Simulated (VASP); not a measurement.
# EuZn (P1) in VASP: notebook, part 2 of 2

VASP 6.6.1. Earlier steps stand in the parts before.

## 3. Single point, PBEsol+D4, collinear spin, ferromagnetic start

INCAR reads:

```
SYSTEM = EuZn
PREC = Accurate
ENCUT = 520
EDIFF = 1E-6
ISMEAR = 1
SIGMA = 0.05
LREAL = .False.
LASPH = .True.
NELM = 150
ALGO = Normal
ISIF = 2
LWAVE = .False.
LCHARG = .False.
ISPIN = 2
MAGMOM = 7 0
LORBIT = 11
LMAXMIX = 6
GGA = PS
IVDW = 13
NBANDS = 26
```

KPOINTS reads:

```
regular mesh
0
Gamma
  5 5 5
  0 0 0
```

POSCAR reads:

```
EuZn
1.0
    3.8062700000      0.0458400000     -0.0223500000
    0.0458400000      3.8214100000     -0.0118000000
   -0.0223500000     -0.0118000000      3.7954600000
Eu Zn
1 1
Direct
    0.9984500000      0.0103600000      0.9966400000
    0.4995945734      0.5070629469      0.4875592485
```

Potentials or basis: VASP PAW PBE potentials, release 64 (Eu, Zn).

On the command line:

```bash
cat potpaw_PBE.64/Eu/POTCAR potpaw_PBE.64/Zn/POTCAR > POTCAR
mpirun -np 1 vasp_std > vasp.out
```

OUTCAR:

```text
SYSTEM = EuZn
   PREC = Accurate
   ENCUT = 520
   EDIFF = 1E-6
   ISMEAR = 1
   LREAL = .False.
   LASPH = .True.
   NELM = 150
   ISIF = 2
   ISPIN = 2
   LORBIT = 11
   GGA = PS
   IVDW = 13

 ion  position               nearest neighbor table
   1  0.998  0.010  0.997-   2 3.25   2 3.26   2 3.28   2 3.28
   2  0.500  0.507  0.488-   1 3.25   1 3.26   1 3.28   1 3.28

  LATTYP: Found a triclinic cell.
 ALAT       =     3.8066116352
 B/A-ratio  =     1.3998743269
 C/A-ratio  =     0.9970925619
 COS(alpha) =     0.0039324391
 COS(beta)  =     0.0117966266
 COS(gamma) =     0.6970994723

  Lattice vectors:

 A1 = (   3.8062700000,   0.0458400000,  -0.0223500000)
 A2 = (   3.7604300000,  -3.7755700000,  -0.0105500000)
 A3 = (   0.0223500000,   0.0118000000,  -3.7954600000)

Analysis of symmetry for initial positions (statically):
=====================================================================
 Subroutine PRICEL returns:
 Original cell was already a primitive cell.

 Routine SETGRP: Setting up the symmetry group for a
 triclinic supercell.

 Subroutine GETGRP returns: Found  1 space group operations
 (whereof  1 operations were pure point group operations)
 out of a pool of  2 trial point group operations.

The static configuration has the point symmetry C_1 .

Analysis of symmetry for dynamics (positions and initial velocities):
=====================================================================
 Subroutine PRICEL returns:
 Original cell was already a primitive cell.

 Routine SETGRP: Setting up the symmetry group for a
 triclinic supercell.

 Subroutine GETGRP returns: Found  1 space group operations
 (whereof  1 operations were pure point group operations)
 out of a pool of  2 trial point group operations.

The dynamic configuration has the point symmetry C_1 .

Analysis of structural, dynamic, and magnetic symmetry:
=====================================================================
 Subroutine PRICEL returns:
 Original cell was already a primitive cell.

 Routine SETGRP: Setting up the symmetry group for a
 triclinic supercell.

 Subroutine GETGRP returns: Found  1 space group operations
 (whereof  1 operations were pure point group operations)
 out of a pool of  2 trial point group operations.

The overall configuration has the point symmetry C_1 .

 Subroutine INISYM returns: Found  1 space group operations
 (whereof  1 operations are pure point group operations),
 and found     1 'primitive' translations

----------------------------------------------------------------------------------------

                                     Primitive cell

  volume of cell :      55.1958

  direct lattice vectors                    reciprocal lattice vectors
     3.806270000  0.045840000 -0.022350000     0.262771332 -0.003147345  0.001537574
     0.045840000  3.821410000 -0.011800000    -0.003147345  0.261723724  0.000795160
    -0.022350000 -0.011800000  3.795460000     0.001537574  0.000795160  0.263484202

  length of vectors
     3.806611635  3.821703146  3.795544147     0.262794678  0.261743856  0.263489888

  position of ions in fractional coordinates (direct lattice)
[... 72 lines left out ...]
   ICHARG =      2    charge: 1-file 2-atom 10-const
   ISPIN  =      2    spin polarized calculation?
   LNONCOLLINEAR =      F non collinear calculations
   LSORBIT =      F    spin-orbit coupling
   LASPH  =      T    aspherical Exc in radial PAW
   ENCUT  =  520.0 eV  38.22 Ry    6.18 a.u.   7.08  7.11  7.06*2*pi/ulx,y,z
   NELM   =    150;   NELMIN=  2; NELMDL= -5     # of ELM steps
   EDIFF  = 0.1E-05   stopping-criterion for ELM
   LREAL  =      F    real-space projection
   EDIFFG = 0.1E-04   stopping-criterion for IOM
   NSW    =      0    number of steps for IOM
   IBRION =     -1    ionic relax: 0-MD 1-quasi-New 2-CG
   NFREE  =      0    steps in history (QN), initial steepest desc. (CG)
   ISIF   =      2    stress and relaxation
   ISYM   =      2    0-nonsym 1-usesym 2-fastsym
   POTIM  = 0.5000    time-step for ionic-motion
   TEBEG  =    0.0;   TEEND  =   0.0 temperature during run
   PSTRESS=    0.0 pullay stress
   NELECT =      29.0000    total number of electrons
   NUPDOWN=      -1.0000    fix difference up-down
   EMIN   =  10.00;   EMAX   =-10.00  energy-range for DOS
   EFERMI =   0.00;   METHOD = LEGACY
   ISMEAR =     1;   SIGMA  =   0.05  broadening in eV -4-tet -1-fermi 0-gaus
   EFERMI_NEDOS =   21; number of points for ismear=-14 and -15
   IALGO  =     38    algorithm
   IMIX   =      4    mixing-type and parameters
     AMIX     =   0.40;   BMIX     =  1.00
     AMIX_MAG =   1.60;   BMIX_MAG =  1.00
  volume/ion in A,a.u.               =      27.60       186.24
  Fermi-wavevector in a.u.,A,eV,Ry     =   1.321008  2.496344 23.743021  1.745063
  Thomas-Fermi vector in A             =   2.450793
   LORBIT       =     11    0 simple, 1 ext, 2 COOP (PROOUT), +10 PAW based schemes
   GGA     = PS    functional components
   LHFCALC =     F    Hartree Fock is set to
   AEXX    =    0.0000 exact exchange contribution
   IVDW    =    13    specifies the selected vdW correction
   LEPSILON=     F    determine dielectric tensor
   LRPA    =     F    only Hartree local field effects (RPA)
 spin polarized calculation
 Methfessel and Paxton  Order N= 1 SIGMA  =   0.05
  energy-cutoff  :      520.00
  volume of cell :       55.20
 maximum number of plane-waves:      1499
   NGX = 15   NGY = 15   NGZ = 15

 number of electron      29.0000003 magnetization       6.9898287

 Free energy of the ion-electron system (eV)
  ---------------------------------------------------
  ext. energy  EPLUGINS =         0.00000000
  ---------------------------------------------------
  free energy    TOTEN  =       -13.75087463 eV

  energy without entropy =      -13.74999477  energy(sigma->0) =      -13.75058134

 E-fermi :   2.0485     XC(G=0):  -9.9326

 val. band max:        2.0429365063   @ k =  -0.2000   0.4000   0.4000
 cond. band min:       2.0492465653   @ k =  -0.2000  -0.4000   0.4000
 fundamental gap:      0.0063100590
 Fermi energy:         2.0485446219

 spin component 1

 k-point     1 :       0.0000    0.0000    0.0000
  band No.  band energies     occupation
      1     -39.3580      1.00000
      2     -17.9892      1.00000
      3     -17.9766      1.00000
      4     -17.9640      1.00000
      5      -4.9171      1.00000
      6      -4.9147      1.00000
[... 685 lines left out ...]
     25      10.2834      0.00000
     26      10.5331      0.00000

 [... further k-points ...]

 spin component 2

 k-point     1 :       0.0000    0.0000    0.0000
  band No.  band energies     occupation
      1     -36.3143      1.00000
      2     -15.7415      1.00000
      3     -15.7257      1.00000
      4     -15.7100      1.00000
      5      -4.9060      1.00000
      6      -4.9051      1.00000
[... 685 lines left out ...]
     25      11.0255      0.00000
     26      11.1462      0.00000

 [... further k-points ...]

------------------------ aborting loop because EDIFF is reached ----------------------------------------

  DFT-D4 for vdW energy calculation

  Edisp (eV):   -0.26642

  FORCE on cell =-STRESS in cart. coord.  units (eV):
  Direction    XX          YY          ZZ          XY          YZ          ZX
  --------------------------------------------------------------------------------------
  -------------------------------------------------------------------------------------
  Total      -1.68763    -1.73133    -1.61653    -0.15043     0.03550     0.06364
  in kB     -48.98701   -50.25565   -46.92333    -4.36648     1.03043     1.84723
  external pressure =      -48.72 kB  Pullay stress =        0.00 kB

 VOLUME and BASIS-vectors are now :
 -----------------------------------------------------------------------------
  energy-cutoff  :      520.00
  volume of cell :       55.20
      direct lattice vectors                 reciprocal lattice vectors
     3.806270000  0.045840000 -0.022350000     0.262771332 -0.003147345  0.001537574
     0.045840000  3.821410000 -0.011800000    -0.003147345  0.261723724  0.000795160
    -0.022350000 -0.011800000  3.795460000     0.001537574  0.000795160  0.263484202

 POSITION                                       TOTAL-FORCE (eV/Angst)
 -----------------------------------------------------------------------------------
      3.77857      0.07360      3.76027         0.007089     -0.024032     -0.058665
      1.91394      1.95484      1.83336        -0.007089      0.024032      0.058665
 -----------------------------------------------------------------------------------
    total drift:                                0.000331      0.000734      0.000377

  FREE ENERGIE OF THE ION-ELECTRON SYSTEM (eV)
  ---------------------------------------------------
  free  energy   TOTEN  =       -14.0172972841 eV

  energy  without entropy=      -14.0164174230  energy(sigma->0) =      -14.01700400

 total charge

# of ion       s       p       d       f       tot
--------------------------------------------------
    1        2.061   5.697   0.321   6.604  14.682
    2        0.690   0.310   9.694   0.000  10.694
--------------------------------------------------
tot          2.751   6.007  10.015   6.604  25.377

 magnetization (x)

# of ion       s       p       d       f       tot
--------------------------------------------------
    1       -0.003  -0.095   0.078   6.590   6.571
    2       -0.014   0.013   0.004   0.000   0.003
--------------------------------------------------
tot         -0.017  -0.082   0.082   6.590   6.574
```

OSZICAR:

```text
N       E                     dE             d eps       ncg     rms          rms(c)
DAV:   1     0.172482591761E+03    0.17248E+03   -0.11418E+04  8672   0.471E+03
DAV:   2     0.175918564797E+02   -0.15489E+03   -0.13272E+03  8138   0.335E+02
DAV:   3    -0.866915689757E+01   -0.26261E+02   -0.25674E+02  9074   0.126E+02
DAV:   4    -0.115019570518E+02   -0.28328E+01   -0.28125E+01 12452   0.293E+01
DAV:   5    -0.116595292856E+02   -0.15757E+00   -0.15733E+00 11534   0.874E+00    0.315E+01
DAV:   6    -0.146317175324E+02   -0.29722E+01   -0.39853E+00  9142   0.269E+01    0.230E+01
DAV:   7    -0.137559833928E+02    0.87573E+00   -0.79541E-01 11178   0.880E+00    0.704E+00
DAV:   8    -0.138021853267E+02   -0.46202E-01   -0.13152E-01 10880   0.706E+00    0.564E+00
DAV:   9    -0.137529064056E+02    0.49279E-01   -0.96158E-02  8210   0.697E+00    0.243E+00
DAV:  10    -0.137551265665E+02   -0.22202E-02   -0.26666E-02 10496   0.344E+00    0.208E+00
DAV:  11    -0.137528443910E+02    0.22822E-02   -0.39938E-03 11472   0.892E-01    0.123E+00
DAV:  12    -0.137512718849E+02    0.15725E-02   -0.14284E-03 12448   0.730E-01    0.581E-01
DAV:  13    -0.137508478315E+02    0.42405E-03   -0.54982E-04 11462   0.454E-01    0.194E-01
DAV:  14    -0.137508642537E+02   -0.16422E-04   -0.15218E-04 12560   0.169E-01    0.841E-02
DAV:  15    -0.137508736790E+02   -0.94254E-05   -0.21428E-05 11666   0.683E-02    0.575E-02
DAV:  16    -0.137508738548E+02   -0.17576E-06   -0.16317E-05 11056   0.835E-02    0.176E-02
DAV:  17    -0.137508746290E+02   -0.77428E-06   -0.19244E-06  6806   0.168E-02
   1 F= -.14017297E+02 E0= -.14017004E+02  d E =-.879861E-03  mag=     6.9870
```

Run time: 3.6 min. Hardware: 1 thread of Intel Xeon 6975P-C (Granite Rapids), shared host; peak memory 0.29 GiB.

What came out:

| Quantity | Value |
| --- | --- |
| Free energy | -14.0173 eV |
| Pressure | -4.9 GPa |
| Largest force | 0.064 eV/Å |
| Band gap on the k mesh | zero (filled and empty bands overlap) |
| Net moment | 6.99 μB per cell |
| Site moments | Eu +6.57; Zn +0.00 μB |
| Valence electrons inside the program's atomic spheres | Eu 14.68; Zn 10.69 |
| Dispersion energy per atom | -0.133 eV |

Forces in eV/Å, atoms in the order of the input:
```
Eu   0.007 -0.024 -0.059
Zn  -0.007  0.024  0.059
```

Caveat: the cell stands under tension; the PAW data sets were made with another functional, which shifts forces and pressure a little; spin-orbit coupling is left out, which moves the levels of the heavy elements; semilocal functionals describe open f shells poorly, which spoils levels, moments and volumes.

## 4. Single point, PBEsol+D4, collinear spin, ferromagnetic start

This run uses another cell than the first one, of 27.74 Å³/atom.

INCAR is that of step 3.

KPOINTS reads:

```
Automatic mesh
0
Gamma
  5 5 5
  0 0 0
```

POSCAR reads:

```
EuZn
1.0
    3.8126032396      0.0459162730     -0.0223871881
    0.0459162730      3.8277684310     -0.0118196340
   -0.0223871881     -0.0118196340      3.8017752529
Eu Zn
1 1
Direct
    0.9984500000      0.0103600000      0.9966400000
    0.5048500000      0.5070000000      0.4875900000
```

On the command line:

```bash
cat potpaw_PBE.64/Eu/POTCAR potpaw_PBE.64/Zn/POTCAR > POTCAR
mpirun -np 1 vasp_std > vasp.out
```

It took 3.9 min on 1 thread of Intel Xeon 6975P-C (Granite Rapids), shared host; peak memory 0.29 GiB.

It converged, with:

- Free energy: -14.0085 eV
- Pressure: -5.0 GPa
- Largest force: 0.074 eV/Å
- Band gap on the k mesh: zero (filled and empty bands overlap)
- Net moment: 7.00 μB per cell
- Site moments: Eu +6.57; Zn +0.00 μB
- Valence electrons inside the program's atomic spheres: Eu 14.68; Zn 10.69
- Dispersion energy per atom: -0.133 eV

Forces in eV/Å, atoms in the order of the input:
```
Eu   0.041 -0.028 -0.055
Zn  -0.041  0.028  0.055
```

Stress tensor (GPa, compression positive):
```
-5.02 -0.43  0.16
-0.43 -5.14  0.10
 0.16  0.10 -4.81
```

Levels at points of the mesh, in eV from the Fermi level:
Spin up:
```csv
k point,band 15,band 16,band 17,band 18,band 19,band 20,band 21,band 22
"(0.00, 0.00, 0.00)",-0.32,-0.31,-0.27,0.29,0.29,4.33,4.41,4.46
```
Spin down:
```csv
k point,band 8,band 9,band 10,band 11,band 12,band 13,band 14,band 15
"(0.00, 0.00, 0.00)",-6.85,-6.83,-6.05,1.04,1.04,3.55,3.59,3.62
```

Caveat: the cell stands under tension; the PAW data sets were made with another functional, which shifts forces and pressure a little; spin-orbit coupling is left out, which moves the levels of the heavy elements; semilocal functionals describe open f shells poorly, which spoils levels, moments and volumes.

## 5. The runs side by side

| cell | gap on the mesh (eV) | pressure (GPa) | moment (μB) | largest force (eV/Å) |
| --- | --- | --- | --- | --- |
| a = 3.807, b = 3.822, c = 3.796 Å, angles 90.4, 90.7, 88.6°, 2 atoms, atomic positions A | none | -4.8 | 6.99 | 0.10 |
| a = 3.807, b = 3.822, c = 3.796 Å, angles 90.4, 90.7, 88.6°, 2 atoms, atomic positions B | none | -4.9 | 6.99 | 0.06 |
| a = 3.813, b = 3.828, c = 3.802 Å, angles 90.4, 90.7, 88.6°, 2 atoms, atomic positions C | none | -5.0 | 7.00 | 0.07 |

Alike in all rows: task single point; level PBEsol+D4; potentials or basis VASP PAW PBE potentials, release 64 (Eu, Zn); spin collinear, ferromagnetic start; k mesh 5 × 5 × 5; cutoff (eV) 520; smearing methfessel-paxton 0.05 eV.

Caveats: the cell stands under tension; the PAW data sets were made with another functional, which shifts forces and pressure a little; spin-orbit coupling is left out, which moves the levels of the heavy elements; semilocal functionals describe open f shells poorly, which spoils levels, moments and volumes.

Total energies depend on the potentials used, so only differences within one code and one set of settings carry meaning.
